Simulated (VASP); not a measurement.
# Os (P6_3/mmc) in VASP: a series of runs

Os is run at these levels: LDA; tasks: single point, relaxation of cell and atoms.

Everything below comes from runs of VASP 6.6.1. Logs are shortened: lines on timing, memory, paths and dates and some standing lists are left out, and cuts for length are marked.

**1. The cell of the first run**

It takes space group P6_3/mmc (No. 194, hexagonal). Conventional cell: a = 2.716 Å, b = 2.716 Å, c = 4.289 Å, α = 90.00°, β = 90.00°, γ = 120.00°. Within 3.5 Å of Os (site symmetry -6m2) lie 12 Os at 2.66 to 2.72 Å.

**2. Single point, LDA**

INCAR reads:

```
ALGO     = Normal         # electronic algorithm
EDIFF    = 1E-6           # SCF threshold, eV
ENCUT    = 520            # plane-wave cutoff, eV
GGA      = CA             # functional
ISIF     = 2              # what is computed and relaxed
ISMEAR   = 1              # smearing method
LASPH    = True           # aspherical terms in the spheres
LCHARG   = False          # write CHGCAR
LREAL    = False          # projectors in reciprocal space
LWAVE    = False          # write WAVECAR
NBANDS   = 15             # bands
NELM     = 80             # most SCF steps
PREC     = Accurate       # precision mode
SIGMA    = 0.2            # smearing width, eV
```

KPOINTS reads:

```
k-points
0
Gamma
  21 21 12
```

POSCAR reads:

```
Os
1.0
    2.7159702361      0.0000000000      0.0000000000
   -1.3579851181      2.3520992204      0.0000000000
    0.0000000000      0.0000000000      4.2886025538
Os
2
Direct
    0.3333333333      0.6666666667      0.2500000000
    0.6666666667      0.3333333333      0.7500000000
```

Potentials or basis: VASP PAW LDA potentials, release 64 (Os).

Run with:

```
> cat potpaw_LDA.64/Os/POTCAR > POTCAR
> mpirun -np 1 vasp_std > vasp.out
```

OUTCAR:

```text
EDIFF = 1E-6
   ENCUT = 520
   GGA = CA
   ISIF = 2
   ISMEAR = 1
   LASPH = True
   LREAL = False
   NELM = 80
   PREC = Accurate

 ion  position               nearest neighbor table
   1  0.333  0.667  0.250-   2 2.66   2 2.66   2 2.66   2 2.66   2 2.66   2 2.66
   2  0.667  0.333  0.750-   1 2.66   1 2.66   1 2.66   1 2.66   1 2.66   1 2.66

  LATTYP: Found a hexagonal cell.
 ALAT       =     2.7159702361
 C/A-ratio  =     1.5790314992

  Lattice vectors:

 A1 = (   2.7159702361,   0.0000000000,   0.0000000000)
 A2 = (  -1.3579851181,   2.3520992204,   0.0000000000)
 A3 = (   0.0000000000,   0.0000000000,   4.2886025538)

Analysis of symmetry for initial positions (statically):
=====================================================================
 Subroutine PRICEL returns:
 Original cell was already a primitive cell.

 Routine SETGRP: Setting up the symmetry group for a
 hexagonal supercell.

 Subroutine GETGRP returns: Found 24 space group operations
 (whereof 12 operations were pure point group operations)
 out of a pool of 24 trial point group operations.

The static configuration has the point symmetry D_3d.
 The point group associated with its full space group is D_6h.

Analysis of symmetry for dynamics (positions and initial velocities):
=====================================================================
 Subroutine PRICEL returns:
 Original cell was already a primitive cell.

 Routine SETGRP: Setting up the symmetry group for a
 hexagonal supercell.

 Subroutine GETGRP returns: Found 24 space group operations
 (whereof 12 operations were pure point group operations)
 out of a pool of 24 trial point group operations.

The dynamic configuration has the point symmetry D_3d.
 The point group associated with its full space group is D_6h.

 Subroutine INISYM returns: Found 24 space group operations
 (whereof 12 operations are pure point group operations),
 and found     1 'primitive' translations

----------------------------------------------------------------------------------------

                                     Primitive cell

  volume of cell :      27.3966

  direct lattice vectors                    reciprocal lattice vectors
     2.715970236  0.000000000  0.000000000     0.368192547  0.212576066  0.000000000
    -1.357985118  2.352099220  0.000000000     0.000000000  0.425152133  0.000000000
     0.000000000  0.000000000  4.288602554     0.000000000  0.000000000  0.233176189

  length of vectors
     2.715970236  2.715970236  4.288602554     0.425152133  0.425152133  0.233176189

  position of ions in fractional coordinates (direct lattice)
     0.333333333  0.666666667  0.250000000
     0.666666667  0.333333333  0.750000000

  ion indices of the primitive-cell ions
   primitive index   ion index
                 1           1
                 2           2

----------------------------------------------------------------------------------------

 KPOINTS: k-points

Automatic generation of k-mesh.
 Grid dimensions read from file:
 generate k-points for:   21   21   12

 Generating k-lattice:

  Cartesian coordinates                     Fractional coordinates (reciprocal lattice)
     0.017532978  0.010122670  0.000000000     0.047619048  0.000000000  0.000000000
     0.000000000  0.020245340  0.000000000     0.000000000  0.047619048  0.000000000
     0.000000000  0.000000000  0.019431349     0.000000000  0.000000000  0.083333333

  Length of vectors
     0.020245340  0.020245340  0.019431349

  Shift w.r.t. Gamma in fractional coordinates (k-lattice)
     0.000000000  0.000000000  0.000000000

 Subroutine IBZKPT returns following result:
 ===========================================

 Found    336 irreducible k-points:

 Following reciprocal coordinates:
            Coordinates               Weight
  0.000000  0.000000  0.000000      1.000000
  0.047619  0.000000  0.000000      6.000000
  0.095238  0.000000  0.000000      6.000000
  0.142857  0.000000  0.000000      6.000000
  0.190476  0.000000  0.000000      6.000000
  0.238095  0.000000  0.000000      6.000000
[... 16 lines left out ...]
  0.142857  0.095238  0.000000     12.000000
  0.190476  0.095238  0.000000     12.000000
 [... further k-points ...]
   k-points           NKPTS =    336   k-points in BZ     NKDIM =    336   number of bands    NBANDS=     15
   number of dos      NEDOS =    301   number of ions     NIONS =      2
   total plane-waves  NPLWV =  12800
   dimension x,y,z NGX =    20 NGY =   20 NGZ =   32
   dimension x,y,z NGXF=    40 NGYF=   40 NGZF=   64
   ions per type =               2
   NGX,Y,Z   is equivalent  to a cutoff of  12.24, 12.24, 12.40 a.u.
   NGXF,Y,Z  is equivalent  to a cutoff of  24.48, 24.48, 24.81 a.u.
 SYSTEM =  unknown system
   PREC   = accura    normal or accurate (medium, high low for compatibility)
   ISTART =      0    job   : 0-new  1-cont  2-samecut
   ICHARG =      2    charge: 1-file 2-atom 10-const
   ISPIN  =      1    spin polarized calculation?
   LNONCOLLINEAR =      F non collinear calculations
   LSORBIT =      F    spin-orbit coupling
   LASPH  =      T    aspherical Exc in radial PAW
   ENCUT  =  520.0 eV  38.22 Ry    6.18 a.u.   5.05  5.05  7.97*2*pi/ulx,y,z
   NELM   =     80;   NELMIN=  2; NELMDL= -5     # of ELM steps
   EDIFF  = 0.1E-05   stopping-criterion for ELM
   LREAL  =      F    real-space projection
   EDIFFG = 0.1E-04   stopping-criterion for IOM
   NSW    =      0    number of steps for IOM
   IBRION =     -1    ionic relax: 0-MD 1-quasi-New 2-CG
   NFREE  =      0    steps in history (QN), initial steepest desc. (CG)
   ISIF   =      2    stress and relaxation
   ISYM   =      2    0-nonsym 1-usesym 2-fastsym
   POTIM  = 0.5000    time-step for ionic-motion
   TEBEG  =    0.0;   TEEND  =   0.0 temperature during run
   PSTRESS=    0.0 pullay stress
   NELECT =      16.0000    total number of electrons
   NUPDOWN=      -1.0000    fix difference up-down
   EMIN   =  10.00;   EMAX   =-10.00  energy-range for DOS
   EFERMI =   0.00;   METHOD = LEGACY
   ISMEAR =     1;   SIGMA  =   0.20  broadening in eV -4-tet -1-fermi 0-gaus
   EFERMI_NEDOS =   21; number of points for ismear=-14 and -15
   IALGO  =     38    algorithm
   IMIX   =      4    mixing-type and parameters
     AMIX     =   0.40;   BMIX     =  1.00
     AMIX_MAG =   1.60;   BMIX_MAG =  1.00
  volume/ion in A,a.u.               =      13.70        92.44
  Fermi-wavevector in a.u.,A,eV,Ry     =   1.368409  2.585919 25.477507  1.872544
  Thomas-Fermi vector in A             =   2.494376
   LORBIT       =      0    0 simple, 1 ext, 2 COOP (PROOUT), +10 PAW based schemes
   GGA     = CA    functional components
   LHFCALC =     F    Hartree Fock is set to
   AEXX    =    0.0000 exact exchange contribution
   IVDW    =     0    specifies the selected vdW correction
   LEPSILON=     F    determine dielectric tensor
   LRPA    =     F    only Hartree local field effects (RPA)
 non-spin polarized calculation
 Methfessel and Paxton  Order N= 1 SIGMA  =   0.20
  energy-cutoff  :      520.00
  volume of cell :       27.40
 maximum number of plane-waves:       756
   NGX = 11   NGY = 11   NGZ = 15

 number of electron      15.9999998 magnetization

 Free energy of the ion-electron system (eV)
  ---------------------------------------------------
  ext. energy  EPLUGINS =         0.00000000
  ---------------------------------------------------
  free energy    TOTEN  =       -25.30501324 eV

  energy without entropy =      -25.30357145  energy(sigma->0) =      -25.30453264

 E-fermi :   9.7361     XC(G=0): -14.2986

 val. band max:        9.7313512460   @ k =   0.4286   0.0000   0.4167
 cond. band min:       9.7363513483   @ k =   0.1429   0.1429   0.0833
 fundamental gap:      0.0050001023
 Fermi energy:         9.7360686991

 k-point     1 :       0.0000    0.0000    0.0000
  band No.  band energies     occupation
      1      -1.3394      2.00000
      2       1.7527      2.00000
      3       6.5487      2.00000
      4       6.5487      2.00000
      5       6.8163      2.00000
      6       7.4189      2.00000
      7       7.4189      2.00000
      8       8.0891      2.00000
      9       8.0891      2.00000
     10       9.8725      0.09315
     11      11.4459     -0.00000
     12      11.4459     -0.00000
     13      19.0533      0.00000
     14      23.8244      0.00000
     15      26.5656      0.00000

 k-point     2 :       0.0476    0.0000    0.0000
  band No.  band energies     occupation
      1      -1.2446      2.00000
      2       1.8373      2.00000
      3       6.3125      2.00000
      4       6.6322      2.00000
      5       7.0268      2.00000
      6       7.3604      2.00000
      7       7.4969      2.00000
      8       7.9797      2.00000
      9       8.0198      2.00000
     10       9.3430      2.01786
     11      11.4952     -0.00000
     12      12.1087     -0.00000
     13      19.0485      0.00000
     14      24.0241      0.00000
     15      26.6908      0.00000

 k-point     3 :       0.0952    0.0000    0.0000
  band No.  band energies     occupation
      1      -0.9663      2.00000
      2       2.0787      2.00000
      3       5.9498      2.00000
      4       6.8802      2.00000
      5       7.1683      2.00000
      6       7.3697      2.00000
      7       7.5599      2.00000
      8       7.7286      2.00000
      9       7.8307      2.00000
     10       8.6729      2.00000
     11      11.6256     -0.00000
     12      13.2748     -0.00000
     13      19.0212      0.00000
     14      24.5870      0.00000
     15      27.0356      0.00000
[... 343 lines left out ...]
 k-point    23 :       0.1429    0.0952    0.0000
  band No.  band energies     occupation
      1       0.3004      2.00000
      2       3.0282      2.00000
      3       5.0296      2.00000
      4       5.7882      2.00000
      5       6.6982      2.00000
      6       6.8725      2.00000
      7       8.0832      2.00000
      8       8.1515      2.00000
      9       8.1775      2.00000
     10       9.0476      2.00001
     11      11.9517     -0.00000
     12      16.3894      0.00000
     13      18.7622      0.00000
     14      25.7803      0.00000
     15      26.8974      0.00000

 k-point    24 :       0.1905    0.0952    0.0000
  band No.  band energies     occupation
      1       0.9474      2.00000
      2       3.2977      2.00000
      3       4.8681      2.00000
      4       5.0805      2.00000
      5       6.6038      2.00000
      6       6.6044      2.00000
      7       7.9367      2.00000
      8       8.5122      2.00000
      9       8.8960      2.00000
     10       9.7687      0.72816
     11      12.0696     -0.00000
     12      17.6378      0.00000
     13      18.6068      0.00000
     14      24.4675      0.00000
     15      25.7469      0.00000

 [... further k-points ...]

------------------------ aborting loop because EDIFF is reached ----------------------------------------

  FORCE on cell =-STRESS in cart. coord.  units (eV):
  Direction    XX          YY          ZZ          XY          YZ          ZX
  --------------------------------------------------------------------------------------
  -------------------------------------------------------------------------------------
  Total        0.1725764      0.1725764      0.1542491     -0.0000000     -0.0000000      0.0000000
  in kB       10.0924252     10.0924252      9.0206300     -0.0000000     -0.0000000      0.0000000
  external PRESSURE =       9.7351601 kB  Pullay stress =       0.0000000 kB

 VOLUME and BASIS-vectors are now :
 -----------------------------------------------------------------------------
  energy-cutoff  :      520.00
  volume of cell :       27.40
      direct lattice vectors                 reciprocal lattice vectors
     2.715970236  0.000000000  0.000000000     0.368192547  0.212576066  0.000000000
    -1.357985118  2.352099220  0.000000000     0.000000000  0.425152133  0.000000000
     0.000000000  0.000000000  4.288602554     0.000000000  0.000000000  0.233176189

 POSITION                                       TOTAL-FORCE (eV/Angst)
 -----------------------------------------------------------------------------------
     -0.00000      1.56807      1.07215         0.000000      0.000000      0.000000
      1.35799      0.78403      3.21645        -0.000000     -0.000000      0.000000
 -----------------------------------------------------------------------------------
    total drift:                                0.000000     -0.000000     -0.000000

  FREE ENERGIE OF THE ION-ELECTRON SYSTEM (eV)
  ---------------------------------------------------
  free  energy   TOTEN  =       -25.3050132351 eV

  energy  without entropy=      -25.3035714548  energy(sigma->0) =      -25.30453264
```

It took 73 s on 1 thread of Intel Xeon Platinum 8259CL at 2.50GHz (Skylake/Cascade Lake), shared host; peak memory 0.22 GiB.

What came out:

- Free energy: -25.3050 eV
- Pressure: 1.0 GPa
- Band gap on the k mesh: zero (bands 8 and 9 overlap by 4.02 eV)

Stress tensor (GPa, compression positive):
```
1.01 0.00 0.00
0.00 1.01 0.00
0.00 0.00 0.90
```

Caveat: spin-orbit coupling is left out, which moves the levels of the heavy elements.

**3. Relaxation of cell and atoms, LDA**

INCAR reads:

```
SYSTEM = Os
PREC = Accurate
ENCUT = 600
EDIFF = 1E-6
ISMEAR = 1
SIGMA = 0.2
LREAL = .FALSE.
LASPH = .TRUE.
NELM = 100
ALGO = Fast
ISIF = 3
LWAVE = .FALSE.
LCHARG = .FALSE.
IBRION = 2
NSW = 80
EDIFFG = -0.001
```

KPOINTS reads:

```
regular mesh
0
G
  21 21 12
  0 0 0
```

POSCAR reads:

```
Os
1.0
    2.7160542228      0.0000000000      0.0000000000
   -1.3580271114      2.3521719550      0.0000000000
    0.0000000000      0.0000000000      4.2886063398
Os
2
Direct
    0.3333333333      0.6666666667      0.2500000000
    0.6666666667      0.3333333333      0.7500000000
```

Potentials or basis: VASP PAW LDA potentials, release 64 (Os).

Run with:

```
> cat potpaw_LDA.64/Os/POTCAR > POTCAR
> mpirun -np 1 vasp_std > vasp.out
```

Wall time 6.9 min (1 thread of Intel Xeon Platinum 8259CL at 2.50GHz (Skylake/Cascade Lake), shared host); peak memory 0.26 GiB.

Results (log left out):

| Item | Value |
| --- | --- |
| Free energy | -25.3096 eV |
| Relaxed volume | 13.73 Å³/atom |
| Relaxed cell | a = 2.719 Å, b = 2.719 Å, c = 4.292 Å, α = 90.00°, β = 90.00°, γ = 120.00° |
| Space group after relaxing (to 0.1 Å) | P6_3/mmc (No. 194) |
| Energy gained by relaxing | 0.1 meV/atom |
| Ionic steps | 14 |
| Pressure after relaxing | 0.0 GPa |
| Band gap on the k mesh | zero (bands 8 and 9 overlap by 4.00 eV) |

Step by step:
```csv
step,energy change (eV),largest force (eV/Å),pressure (GPa),volume (Å³)
1,0.0000,0.0000,1.13,27.40
2,0.0048,0.0000,-5.06,27.78
3,-0.0003,0.0000,0.01,27.47
4,-0.0003,0.0000,0.01,27.47
5,0.0010,0.0000,-2.56,27.63
6,-0.0003,0.0000,-0.05,27.47
7,-0.0003,0.0000,0.21,27.46
8,-0.0003,0.0000,0.06,27.47
9,-0.0003,0.0000,0.03,27.47
10,-0.0003,0.0000,0.02,27.47
11,-0.0003,0.0000,0.02,27.47
12,-0.0003,0.0000,-0.03,27.47
13,-0.0003,0.0000,-0.03,27.47
14,-0.0003,0.0000,0.00,27.47
```

Final structure:
```
Os
1.0
     2.71858    0.00000    0.00000
    -1.35929    2.35436    0.00000
     0.00000    0.00000    4.29169
Os
2
Direct
  0.33333 0.66667 0.25000
  0.66667 0.33333 0.75000
```

Levels at points of the mesh, in eV from the Fermi level:
| k point | band 6 | band 7 | band 8 | band 9 | band 10 | band 11 |
| --- | --- | --- | --- | --- | --- | --- |
| (0.00, 0.00, 0.00) | -2.31 | -2.31 | -1.64 | -1.64 | 0.14 | 1.70 |
| (0.00, 0.00, 0.50) | -3.37 | -3.37 | -3.37 | 0.89 | 0.89 | 0.89 |

Caveat: spin-orbit coupling is left out, which moves the levels of the heavy elements.
